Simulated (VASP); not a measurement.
# YbMn2Sb2 with PBEsol + D3(BJ) + U: from relaxation to properties

Aim: relax YbMn2Sb2 with PBEsol + D3(BJ) + U, compute its properties on that cell and hold them against experiment. The steps: magnetic order: ferromagnetic, magnetic order: antiferromagnetic within the cell, magnetic order: antiferromagnetic, q = (0, 0, 1/2), magnetic order: antiferromagnetic, q = (1/2, 1/2, 1/2), magnetic order: antiferromagnetic, q = (1/2, 1/2, 0), the orders side by side, relaxing cell and atoms (PBEsol + D3(BJ) + U), second relaxation, single point with fields (PBEsol + D3(BJ) + U), bands along the symmetry lines (PBEsol + D3(BJ) + U), density of states (PBEsol + D3(BJ) + U), vibrations at Γ (PBEsol + D3(BJ) + U) and independent-particle dielectric function (PBEsol + D3(BJ) + U). The start is a cell from a database of measured crystal structures.

Calculated with VASP 6.6.1; PBEsol with D3(BJ), DFT+U (Mn d 5 eV, Yb f 7 eV), spin-polarised from a ferromagnetic start; plane waves and PAW (Yb, Mn_pv, Sb), in the first sound run; inputs show where later runs differ.

**What experiment says.**

For YbMn2Sb2, trigonal La2O2S-type (arc-melted polycrystal, 300 K), “Magnetism and Transport in YbMn2Sb2” (2005, arxiv:cond-mat/0501450) gives, by powder XRD, Rietveld: lattice constant a (a, hexagonal axes) 4.5235 Å [room-temperature powder value]; lattice constant c (c, hexagonal axes) 7.441 Å [room-temperature powder value].

“Metallic behavior induced by potassium doping of the trigonal antiferromagnetic insulator EuMn2As2” (2016, arxiv:1606.03969) quotes from earlier work for YbMn2Sb2, trigonal CaAl2Si2-type (bulk crystal): moment of Mn (ordered moment per Mn) 3.6 ± 0.1 μB [literature value compiled in a comparison table].

### 1. The starting structure

It takes space group P-3m1 (No. 164, trigonal). The conventional cell has a = 4.522 Å, b = 4.522 Å, c = 7.439 Å, α = 90.00°, β = 90.00°, γ = 120.00°. Yb has 6 Sb at 3.25 Å nearest. Mn has 4 Sb at 2.68 to 2.76 Å nearest. Nearest to Sb lie 4 Mn at 2.68 to 2.76 Å and 3 Yb at 3.25 Å. Farther neighbours are not listed.

Structure file:

```xyz
5
Lattice="4.5220 0.0000 0.0000 -2.2610 3.9162 0.0000 0.0000 0.0000 7.4390" Properties=species:S:1:pos:R:3 pbc="T T T"
Yb    0.0000    0.0000    0.0000
Mn    0.0000    2.6108    4.6122
Mn    2.2610    1.3054    2.8268
Sb    0.0000    2.6108    1.9341
Sb    2.2610    1.3054    5.5049
```

### 2. Magnetic order: ferromagnetic

The properties of a magnet depend on its order, so a few collinear patterns are compared first on the cell as listed, beginning with all moments parallel. PBEsol restores the gradient expansion of exchange and is tuned for the cells of solids. A dispersion term adds the long-range attraction that semilocal functionals lack. D3 with Becke-Johnson damping keeps a finite attraction at short range. A Hubbard U penalises fractional filling of the localised shell, which semilocal functionals favour.

Contents of INCAR:

```
SYSTEM = YbMn2Sb2
PREC = Accurate
ENCUT = 450
EDIFF = 1E-06
NELM = 150
ISMEAR = 1
SIGMA = 0.2
LREAL = .FALSE.
ALGO = Normal
GGA = PS
IVDW = 12
NBANDS = 45
ISPIN = 2
MAGMOM = 1 4 4 0 0
LDAU = .TRUE.
LDAUTYPE = 2
LDAUL = 3 2 -1
LDAUU = 7 5 0
LDAUJ = 0 0 0
LDAUPRINT = 1
LASPH = .TRUE.
LMAXMIX = 6
AMIX = 0.2
BMIX = 1E-04
AMIX_MAG = 0.8
BMIX_MAG = 1E-04
LORBIT = 11
LWAVE = .FALSE.
LCHARG = .FALSE.
KPAR = 8
ISIF = 2
```

Contents of POSCAR:

```
YbMn2Sb2
1.0
    4.5220000000      0.0000000000      0.0000000000
   -2.2610000000      3.9161668759      0.0000000000
    0.0000000000      0.0000000000      7.4390000000
Yb Mn Sb
1 2 2
Direct
    0.0000000000      0.0000000000      0.0000000000
    0.3333333333      0.6666666667      0.6200000000
    0.6666666667      0.3333333333      0.3800000000
    0.3333333333      0.6666666667      0.2600000000
    0.6666666667      0.3333333333      0.7400000000
```

Contents of KPOINTS:

```
Automatic mesh
0
Gamma
6 6 3
0 0 0
```

The projector-augmented-wave data sets are Yb, Mn_pv and Sb (PBE family, release 64).

The run is started by

```
> mpirun -np 8 vasp_std
```

Log:

```text
[banner, memory and clock lines left out]
running    8 mpi-ranks, on    1 nodes
 distrk:  each k-point on    1 cores,    8 groups
 distr:  one band on    1 cores,    1 groups

 POSCAR found type information on POSCAR YbMnSb
 POSCAR found :  3 types and       5 ions
|                                                                             |
|           W    W    AA    RRRRR   N    N  II  N    N   GGGG   !!!           |
|           W    W   A  A   R    R  NN   N  II  NN   N  G    G  !!!           |
|           W    W  A    A  R    R  N N  N  II  N N  N  G       !!!           |
|           W WW W  AAAAAA  RRRRR   N  N N  II  N  N N  G  GGG   !            |
|           WW  WW  A    A  R   R   N   NN  II  N   NN  G    G                |
|           W    W  A    A  R    R  N    N  II  N    N   GGGG   !!!           |
|                                                                             |
|     For optimal performance we recommend to set                             |
|       NCORE = 2 up to number-of-cores-per-socket                            |
|     NCORE specifies how many cores store one orbital (NPAR=cpu/NCORE).      |
|     This setting can greatly improve the performance of VASP for DFT.       |
|     The default, NCORE=1 might be grossly inefficient on modern             |
|     multi-core architectures or massively parallel machines. Do your        |
|     Unfortunately you need to use the default for GW and RPA                |
|     calculations (for HF NCORE is supported but not extensively tested      |
|     yet).                                                                   |
|                                                                             |

|                                                                             |
|               ----> ADVICE to this user running VASP <----                  |
|                                                                             |
|     You enforced a specific xc type in the INCAR file but a different       |
|     [... a line on the potential file left out ...]
|     I HOPE YOU KNOW WHAT YOU ARE DOING!                                     |
|                                                                             |

 LDA part: xc-table for (Slater+PW92), standard interpolation
 POSCAR, INCAR and KPOINTS ok, starting setup
 FFT: planning ... GRIDC
 FFT: planning ... GRID_SOFT
 FFT: planning ... GRID
 WAVECAR not read
 entering main loop
       N       E                     dE             d eps       ncg     rms          rms(c)
DAV:   1     0.513557114717E+03    0.51356E+03   -0.23963E+04  4994   0.645E+03
DAV:   2     0.489965392573E+02   -0.46456E+03   -0.43369E+03  4571   0.120E+03
DAV:   3    -0.180918056271E+02   -0.67088E+02   -0.65074E+02  4132   0.185E+02
DAV:   4    -0.249389449852E+02   -0.68471E+01   -0.67857E+01  4926   0.515E+01
DAV:   5    -0.270520125380E+02   -0.21131E+01   -0.21092E+01  5718   0.170E+01    0.273E+01
DAV:   6    -0.277495383781E+02   -0.69753E+00   -0.13123E+01  4888   0.936E+01    0.216E+01
DAV:   7    -0.282412712301E+02   -0.49173E+00   -0.26217E+00  4768   0.988E+00    0.187E+01
DAV:   8    -0.282863958769E+02   -0.45125E-01   -0.34014E-01  5416   0.443E+00    0.157E+01
DAV:   9    -0.282637092887E+02    0.22687E-01   -0.18629E-01  4230   0.334E+00    0.589E+00
DAV:  10    -0.282736091450E+02   -0.98999E-02   -0.47327E-02  5336   0.292E+00    0.110E+00
DAV:  11    -0.282705438470E+02    0.30653E-02   -0.73044E-03  4856   0.639E-01    0.107E+00
DAV:  12    -0.282699391362E+02    0.60471E-03   -0.12270E-03  5072   0.245E-01    0.768E-01
DAV:  13    -0.282694352092E+02    0.50393E-03   -0.90603E-04  4408   0.223E-01    0.351E-01
DAV:  14    -0.282693419751E+02    0.93234E-04   -0.53698E-04  4904   0.189E-01    0.173E-01
DAV:  15    -0.282693534456E+02   -0.11470E-04   -0.80734E-05  5304   0.582E-02    0.544E-02
DAV:  16    -0.282693458119E+02    0.76337E-05   -0.15028E-05  5184   0.455E-02    0.362E-02
DAV:  17    -0.282693447127E+02    0.10992E-05   -0.58823E-06  4291   0.234E-02    0.327E-02
DAV:  18    -0.282693449485E+02   -0.23583E-06   -0.10841E-06  2298   0.102E-02
   1 F= -.30389996E+02 E0= -.30389726E+02  d E =-.809232E-03  mag=     9.9037
```

Elapsed: 40 s, on 8 MPI ranks of Intel Xeon 6975P-C (Granite Rapids), shared host; peak memory 2.9 GiB; 5.2 min of CPU time.

The logs omit lines about the potential files and the build; timing stands in the text.

(Continued in part 2 of 13.)

[Lines on the potential files, build, host, timing and source positions are cut from VASP's logs without a mark.]

[Logs are printed without paths, hosts, clocks, repeated set-up lines and the standing remarks that a program may print on its own settings, such as how far it seeks lower states.]

[Hosts, paths, dates, database ids (printed as entryN), source tags and the programs' standing remarks are cut or masked in the printed files.]

[A measured line is paired with the nearest computed mode of its activity, which favours agreement.]

[In band tables of VASP the shares of atoms and orbitals are scaled to a sum of 1 inside the atoms' spheres.]
